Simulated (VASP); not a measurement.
# RuS₂: on-the-fly training of a machine-learned force field

RuS₂, Pa-3 (no. 205), 24 atoms in the cell. PBE, machine-learned force field (on-the-fly training); PAW potentials Ru, S (PBE set).

Atoms in the training cell: 24; Target temperature (K): 300; Ensemble of the training: NpT, Langevin, temperature ramp.

## Input

INCAR:
```
SYSTEM = RuS2
PREC = Normal
ENCUT = 340
EDIFF = 1E-6
ISMEAR = 0
SIGMA = 0.05
ALGO = Normal
LREAL = Auto
LASPH = .TRUE.
NELM = 80
NELMIN = 4
LWAVE = .FALSE.
LCHARG = .FALSE.
GGA = PE
KPAR = 4
NCORE = 2
IBRION = 0
NSW = 4500
POTIM = 2
TEBEG = 90
TEEND = 390
ISYM = 0
MDALGO = 3
LANGEVIN_GAMMA = 10 10
ISIF = 3
RANDOM_SEED = 958344 0 0
LANGEVIN_GAMMA_L = 5
PMASS = 100
ML_LMLFF = .TRUE.
ML_MODE = train
NWRITE = 0
ML_MCONF = 600
ML_MB = 1200
```

KPOINTS:
```
k-points
0
Monkhorst-Pack
  2 2 2
```

POSCAR:
```
RuS2
1.0
    0.000000000000      5.610600000000      5.610600000000
    5.610600000000      0.000000000000      5.610600000000
    5.610600000000      5.610600000000      0.000000000000
Ru S
8 16
Direct
    0.495878573455      0.001465436575     -0.010041326055
    0.004412938155      0.496760266843      0.507735992788
    0.002762339514      0.005244780267      0.488845185292
    0.486122645005      0.500688084713      0.016794356127
    0.014764018474      0.487405615154      0.002346655133
    0.502594442713     -0.015034031778      0.496510506567
   -0.003058662714     -0.004569541452     -0.002160092748
    0.493552049512      0.500144547023      0.505773306365
    0.299306630356      0.571432806374      0.821257878329
    0.801047799409      0.085410471098      0.300154045784
    0.589267606137      0.798637242103      0.299263657835
    0.076370576491      0.307702546913      0.800732851964
    0.805635962934      0.308457905448      0.568181375894
    0.321865926612      0.797487292893      0.078959270706
    0.312091545473      0.287816649078      0.302508612472
    0.795269366293      0.795156279218      0.816887236130
    0.199179238179      0.922798437277      0.686395332120
    0.698542316558      0.401395220999      0.197660335541
    0.922558788970      0.704624006334      0.180143154475
    0.430931619517      0.187623062111      0.706763433449
    0.690888390047      0.190934479850      0.929791909132
    0.199629636666      0.684439632234      0.426501480517
    0.196289496317      0.198535491309      0.191793539076
    0.696587511399      0.694314526123      0.690093123947
```

Commands:
```
cat potpaw_PBE.64/Ru/POTCAR potpaw_PBE.64/S/POTCAR > POTCAR
# POSCAR: the crystal's sites, moved at random by about 0.06 A along each axis
mpirun -np 8 vasp_std > vasp.out
cp ML_ABN ../ML_AB.train
cp ML_FFN ../ML_FF.train
```

## Result

- MD steps with a DFT calculation: 98
- MD steps: 4500
- Force error on the training data while learning (meV/Å): 577.6
- Energy error on the training data while learning (meV/atom): 191.532
- Last threshold of the force error (eV/Å): 0.0466

Errors on the training data as learning went on:

| MD step | Energy (meV/atom) | Forces (meV/Å) | Stress (kbar) |
|---|---|---|---|
| 1 | 0.383 | 100.4 | 141.21 |
| 4 | 0.031 | 54.8 | 0.21 |
| 7 | 0.090 | 38.4 | 0.48 |
| 10 | 0.065 | 28.1 | 0.35 |
| 13 | 0.048 | 21.7 | 0.39 |
| 21 | 0.078 | 21.0 | 0.62 |
| 334 | 1.173 | 122.7 | 4.87 |
| 729 | 1.370 | 114.4 | 5.15 |
| 1611 | 1.602 | 117.1 | 5.55 |
| 1893 | 13.016 | 474.7 | 15.00 |
| 1896 | 13.908 | 512.8 | 16.46 |
| 1924 | 36.291 | 580.0 | 17.47 |
| 2232 | 149.849 | 593.5 | 16.15 |
| 4500 | 191.532 | 577.6 | 17.93 |

DFT calculations in each fifth of the run: 50, 14, 24, 0, 10.

ML_LOGFILE:
```
ML_LOGFILE 0.2.5

* MEMORY INFORMATION ********************

Estimated memory consumption for ML force field generation (MB):

Persistent allocations for force field  :    178.6
|
|-- CMAT for basis  :     26.2
|-- SINV for basis  :      6.6
|-- FMAT for basis  :    121.4
|-- DESC for basis  :      3.1
|-- DESC product matrix  :      3.3

Persistent allocations for ab initio data     :      1.3
|
|-- Ab initio data  :      1.3
|-- Ab initio data (new)  :      0.1

Temporary allocations for sparsification  :     62.4
|
|-- SVD matrices  :     62.3

Other temporary allocations  :     25.1
|
|-- Descriptors  :      6.9
|-- Regression  :     11.0
|-- Prediction  :      7.3

Total memory consumption  :    274.0

********************

* MACHINE LEARNING SETTINGS ********************

General settings
------------------------------------------------------------
Machine learning operation mode in strings (supertag)  :         train (I) ML_MODE
Machine learning operation mode  :             0     ML_ISTART
Machine learning force field type  :        kernel     ML_TYPE
Controls the verbosity of the output at each MD step when machine learning is used  :             1     ML_OUTPUT_MODE
[... 434 lines left out ...]

Program part                                         system clock (sec)       cpu time (sec)
---------------------------------------------------|--------------------|-------------------
Setup (file I/O, parameters,...)                   |              0.170 |              0.172
Descriptor and design matrix                       |              8.132 |              8.099
Sparsification of configurations                   |              0.589 |              0.582
Regression                                         |              1.461 |              1.460
Prediction                                         |             36.709 |             36.545
---------------------------------------------------|--------------------|-------------------
TOTAL                                              |             47.060 |             46.859

********************
```

Limits: These errors are on the data that the field was fitted to, not on fresh structures; the force error is 70 % of the forces' spread, so the field can't be used as it stands; a refit of the same data may do far better and has to be tested.

VASP 6.6.1 took 1471 s on 8 cores (Intel Xeon 6975P-C (Granite Rapids)), a shared host.
